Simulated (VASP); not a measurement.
# LaRh3C (Pm-3m) in VASP: further runs, part 2 of 2

VASP 6.6.1. Earlier steps stand in the parts before.

## Step 3: Single point, LDA

The input, INCAR:

```
SYSTEM = LaRh3C
PREC = Accurate
ENCUT = 520
EDIFF = 1E-7
ISMEAR = -1
SIGMA = 0.1
LREAL = .FALSE.
LASPH = .TRUE.
NELM = 100
ALGO = Normal
ISIF = 2
LWAVE = .FALSE.
LCHARG = .FALSE.
GGA = CA
NBANDS = 38
```

The input, KPOINTS:

```
Automatic mesh
0
G
  5 5 5
  0 0 0
```

The input, POSCAR:

```
LaRh3C
1.0
    4.2669450000      0.0000000000      0.0000000000
    0.0000000000      4.2669450000      0.0000000000
    0.0000000000      0.0000000000      4.2669450000
La Rh C
1 3 1
Direct
    0.5000000000      0.5000000000      0.5000000000
    0.5000000000      0.0000000000      0.0000000000
    0.0000000000      0.5000000000      0.0000000000
    0.0000000000      0.0000000000      0.5000000000
    0.0000000000      0.0000000000      0.0000000000
```

Potentials or basis: VASP PAW LDA potentials, release 64 (La, Rh_pv, C).

Launch:

```console
$ cat potpaw_LDA.64/La/POTCAR potpaw_LDA.64/Rh_pv/POTCAR potpaw_LDA.64/C/POTCAR > POTCAR
$ mpirun -np 1 vasp_std > vasp.out
```

OUTCAR:

```text
SYSTEM = LaRh3C
   PREC = Accurate
   ENCUT = 520
   EDIFF = 1E-7
   ISMEAR = -1
   LREAL = .FALSE.
   LASPH = .TRUE.
   NELM = 100
   ISIF = 2
   GGA = CA

 ion  position               nearest neighbor table
   1  0.500  0.500  0.500-   2 3.02   3 3.02   4 3.02   2 3.02   3 3.02   2 3.02   4 3.02   2 3.02
                             3 3.02   4 3.02   3 3.02   4 3.02
   2  0.500  0.000  0.000-   5 2.13   5 2.13   4 3.02   1 3.02   1 3.02   4 3.02   1 3.02   3 3.02
                             1 3.02   3 3.02   4 3.02   3 3.02   4 3.02   3 3.02
   3  0.000  0.500  0.000-   5 2.13   5 2.13   4 3.02   1 3.02   1 3.02   4 3.02   2 3.02   4 3.02
                             2 3.02   4 3.02   1 3.02   2 3.02   1 3.02   2 3.02
   4  0.000  0.000  0.500-   5 2.13   5 2.13   3 3.02   1 3.02   2 3.02   3 3.02   2 3.02   1 3.02
                             3 3.02   3 3.02   1 3.02   2 3.02   2 3.02   1 3.02
   5  0.000  0.000  0.000-   2 2.13   3 2.13   4 2.13   4 2.13   3 2.13   2 2.13

  LATTYP: Found a simple cubic cell.
 ALAT       =     4.2669450000

  Lattice vectors:

 A1 = (   4.2669450000,   0.0000000000,   0.0000000000)
 A2 = (   0.0000000000,   4.2669450000,   0.0000000000)
 A3 = (   0.0000000000,   0.0000000000,   4.2669450000)

Analysis of symmetry for initial positions (statically):
=====================================================================
 Subroutine PRICEL returns:
 Original cell was already a primitive cell.

 Routine SETGRP: Setting up the symmetry group for a
 simple cubic supercell.

 Subroutine GETGRP returns: Found 48 space group operations
 (whereof 48 operations were pure point group operations)
 out of a pool of 48 trial point group operations.

The static configuration has the point symmetry O_h .

Analysis of symmetry for dynamics (positions and initial velocities):
=====================================================================
 Subroutine PRICEL returns:
 Original cell was already a primitive cell.

 Routine SETGRP: Setting up the symmetry group for a
 simple cubic supercell.

 Subroutine GETGRP returns: Found 48 space group operations
 (whereof 48 operations were pure point group operations)
 out of a pool of 48 trial point group operations.

The dynamic configuration has the point symmetry O_h .

 Subroutine INISYM returns: Found 48 space group operations
 (whereof 48 operations are pure point group operations),
 and found     1 'primitive' translations

----------------------------------------------------------------------------------------

                                     Primitive cell

  volume of cell :      77.6875

  direct lattice vectors                    reciprocal lattice vectors
     4.266945000  0.000000000  0.000000000     0.234359712  0.000000000  0.000000000
     0.000000000  4.266945000  0.000000000     0.000000000  0.234359712  0.000000000
     0.000000000  0.000000000  4.266945000     0.000000000  0.000000000  0.234359712

  length of vectors
     4.266945000  4.266945000  4.266945000     0.234359712  0.234359712  0.234359712

  position of ions in fractional coordinates (direct lattice)
     0.500000000  0.500000000  0.500000000
[... 38 lines left out ...]

 Following reciprocal coordinates:
            Coordinates               Weight
  0.000000  0.000000  0.000000      1.000000
  0.200000  0.000000  0.000000      6.000000
  0.400000  0.000000  0.000000      6.000000
  0.200000  0.200000  0.000000     12.000000
  0.400000  0.200000  0.000000     24.000000
  0.400000  0.400000  0.000000     12.000000
  0.200000  0.200000  0.200000      8.000000
  0.400000  0.200000  0.200000     24.000000
  0.400000  0.400000  0.200000     24.000000
  0.400000  0.400000  0.400000      8.000000
   k-points           NKPTS =     10   k-points in BZ     NKDIM =     10   number of bands    NBANDS=     38
   number of dos      NEDOS =    301   number of ions     NIONS =      5
   total plane-waves  NPLWV =  32768
   dimension x,y,z NGX =    32 NGY =   32 NGZ =   32
   dimension x,y,z NGXF=    64 NGYF=   64 NGZF=   64
   ions per type =               1   3   1
   NGX,Y,Z   is equivalent  to a cutoff of  12.47, 12.47, 12.47 a.u.
   NGXF,Y,Z  is equivalent  to a cutoff of  24.94, 24.94, 24.94 a.u.
 SYSTEM =  LaRh3C
   PREC   = accura    normal or accurate (medium, high low for compatibility)
   ISTART =      0    job   : 0-new  1-cont  2-samecut
   ICHARG =      2    charge: 1-file 2-atom 10-const
   ISPIN  =      1    spin polarized calculation?
   LNONCOLLINEAR =      F non collinear calculations
   LSORBIT =      F    spin-orbit coupling
   LASPH  =      T    aspherical Exc in radial PAW
   ENCUT  =  520.0 eV  38.22 Ry    6.18 a.u.   7.93  7.93  7.93*2*pi/ulx,y,z
   NELM   =    100;   NELMIN=  2; NELMDL= -5     # of ELM steps
   EDIFF  = 0.1E-06   stopping-criterion for ELM
   LREAL  =      F    real-space projection
   EDIFFG = 0.1E-05   stopping-criterion for IOM
   NSW    =      0    number of steps for IOM
   IBRION =     -1    ionic relax: 0-MD 1-quasi-New 2-CG
   NFREE  =      0    steps in history (QN), initial steepest desc. (CG)
   ISIF   =      2    stress and relaxation
   ISYM   =      2    0-nonsym 1-usesym 2-fastsym
   POTIM  = 0.5000    time-step for ionic-motion
   TEBEG  =    0.0;   TEEND  =   0.0 temperature during run
   PSTRESS=    0.0 pullay stress
   NELECT =      60.0000    total number of electrons
   NUPDOWN=      -1.0000    fix difference up-down
   EMIN   =  10.00;   EMAX   =-10.00  energy-range for DOS
   EFERMI =   0.00;   METHOD = LEGACY
   ISMEAR =    -1;   SIGMA  =   0.10  broadening in eV -4-tet -1-fermi 0-gaus
   EFERMI_NEDOS =   21; number of points for ismear=-14 and -15
   IALGO  =     38    algorithm
   IMIX   =      4    mixing-type and parameters
     AMIX     =   0.40;   BMIX     =  1.00
     AMIX_MAG =   1.60;   BMIX_MAG =  1.00
  volume/ion in A,a.u.               =      15.54       104.85
  Fermi-wavevector in a.u.,A,eV,Ry     =   1.502017  2.838401 30.695496  2.256055
  Thomas-Fermi vector in A             =   2.613312
   LORBIT       =      0    0 simple, 1 ext, 2 COOP (PROOUT), +10 PAW based schemes
   GGA     = CA    functional components
   LHFCALC =     F    Hartree Fock is set to
   AEXX    =    0.0000 exact exchange contribution
   IVDW    =     0    specifies the selected vdW correction
   LEPSILON=     F    determine dielectric tensor
   LRPA    =     F    only Hartree local field effects (RPA)
 non-spin polarized calculation
  energy-cutoff  :      520.00
  volume of cell :       77.69
 maximum number of plane-waves:      2103
 NGX is ok and might be reduce to    32
   NGX = 15   NGY = 15   NGZ = 15

 number of electron      59.9999974 magnetization

 Free energy of the ion-electron system (eV)
  ---------------------------------------------------
  ext. energy  EPLUGINS =         0.00000000
  ---------------------------------------------------
  free energy    TOTEN  =       -43.54191057 eV

  energy without entropy =      -43.50097126  energy(sigma->0) =      -43.52144091

 E-fermi :  10.5218     XC(G=0): -12.8390

 val. band max:       10.4835408604   @ k =   0.2000   0.0000   0.0000
 cond. band min:      10.8029133165   @ k =   0.4000   0.0000   0.0000
 fundamental gap:      0.3193724562
 Fermi energy:        10.5218460231

 k-point     1 :       0.0000    0.0000    0.0000
  band No.  band energies     occupation
      1     -35.9658      2.00000
      2     -35.9658      2.00000
      3     -35.9658      2.00000
      4     -35.4420      2.00000
      5     -35.4420      2.00000
      6     -35.4420      2.00000
[... 399 lines left out ...]
     37      13.4934      0.00000
     38      13.5434      0.00000

------------------------ aborting loop because EDIFF is reached ----------------------------------------

  FORCE on cell =-STRESS in cart. coord.  units (eV):
  Direction    XX          YY          ZZ          XY          YZ          ZX
  --------------------------------------------------------------------------------------
  -------------------------------------------------------------------------------------
  Total       -6.1416447     -6.1416447     -6.1416447      0.0000000     -0.0000000      0.0000000
  in kB     -126.6613568   -126.6613568   -126.6613568      0.0000000     -0.0000000      0.0000000
  external PRESSURE =    -126.6613568 kB  Pullay stress =       0.0000000 kB

 VOLUME and BASIS-vectors are now :
 -----------------------------------------------------------------------------
  energy-cutoff  :      520.00
  volume of cell :       77.69
      direct lattice vectors                 reciprocal lattice vectors
     4.266945000  0.000000000  0.000000000     0.234359712  0.000000000  0.000000000
     0.000000000  4.266945000  0.000000000     0.000000000  0.234359712  0.000000000
     0.000000000  0.000000000  4.266945000     0.000000000  0.000000000  0.234359712

 POSITION                                       TOTAL-FORCE (eV/Angst)
 -----------------------------------------------------------------------------------
      2.13347      2.13347      2.13347         0.000000      0.000000      0.000000
      2.13347      0.00000      0.00000         0.000000      0.000000      0.000000
      0.00000      2.13347      0.00000         0.000000      0.000000      0.000000
      0.00000      0.00000      2.13347         0.000000      0.000000      0.000000
      0.00000      0.00000      0.00000         0.000000      0.000000      0.000000
 -----------------------------------------------------------------------------------
    total drift:                                0.000000      0.000000     -0.000000

  FREE ENERGIE OF THE ION-ELECTRON SYSTEM (eV)
  ---------------------------------------------------
  free  energy   TOTEN  =       -43.5419105684 eV

  energy  without entropy=      -43.5009712569  energy(sigma->0) =      -43.52144091
```

Run time: 24 s. Hardware: 1 thread of AMD EPYC 7R43 (Zen 3), shared host; peak memory 0.14 GiB.

What came out:

```
Free energy            : -43.5419 eV
Pressure               : -12.7 GPa
Band gap on the k mesh : none (metal or under the smearing width)
```

Levels at points of the mesh, in eV from the Fermi level:
| k point | band 27 | band 28 | band 29 | band 30 | band 31 | band 32 | band 33 | band 34 |
| --- | --- | --- | --- | --- | --- | --- | --- | --- |
| (0.00, 0.00, 0.00) | -1.66 | -1.66 | -0.23 | -0.23 | -0.23 | -0.21 | 2.71 | 2.71 |

The run has no spin-orbit coupling, so splittings on La are missing.

## Step 4: Single point, BLYP

The input, INCAR:

```
PREC = Accurate
ENCUT = 520
EDIFF = 1E-6
ISMEAR = -1
SIGMA = 0.1
LREAL = F
LASPH = T
NELM = 80
ALGO = Normal
ISIF = 2
LWAVE = F
LCHARG = T
GGA = B5
ALDAX = 1.0
AGGAX = 1.0
AGGAC = 1.0
ALDAC = 0.0
LELF = T
LVHAR = T
NBANDS = 38
```

The input, KPOINTS:

```
Automatic mesh
0
Gamma
  5 5 5
```

POSCAR is that of step 3.

Potentials or basis: VASP PAW PBE potentials, release 64 (La, Rh_pv, C).

Launch:

```console
$ cat potpaw_PBE.64/La/POTCAR potpaw_PBE.64/Rh_pv/POTCAR potpaw_PBE.64/C/POTCAR > POTCAR
$ mpirun -np 1 vasp_std > vasp.out
```

It took 56 s on 1 thread of AMD EPYC 7R43 (Zen 3), shared host; peak memory 0.17 GiB.

The run converged. Its results:

```yaml
Free_energy: -32.9146 eV
Pressure: 8.1 GPa
Band_gap_on_the_k_mesh: none (metal or under the smearing width)
```

Levels at points of the mesh, in eV from the Fermi level:
| k point | band 28 | band 29 | band 30 | band 31 | band 32 | band 33 |
| --- | --- | --- | --- | --- | --- | --- |
| (0.00, 0.00, 0.00) | -1.64 | -0.26 | -0.24 | -0.24 | -0.24 | 2.59 |

Caveat: the PAW data sets were made with another functional, which shifts forces and pressure a little.

## Step 5: Summary

```csv
level,potentials or basis,gap on the mesh (eV),pressure (GPa)
PBEsol,"VASP PAW PBE potentials, release 64 (La, Rh_pv, C)",none,-9.0
LDA,"VASP PAW LDA potentials, release 64 (La, Rh_pv, C)",none,-12.7
BLYP,"VASP PAW PBE potentials, release 64 (La, Rh_pv, C)",none,8.1
```

Alike in all rows: task single point; no spin polarisation; cell as given; k mesh 5 × 5 × 5; cutoff (eV) 520; smearing fermi-dirac 0.1 eV.

Caveats: the PAW data sets were made with another functional, which shifts forces and pressure a little (some runs).

Total energies depend on the potentials used, so only differences within one code and one set of settings carry meaning.
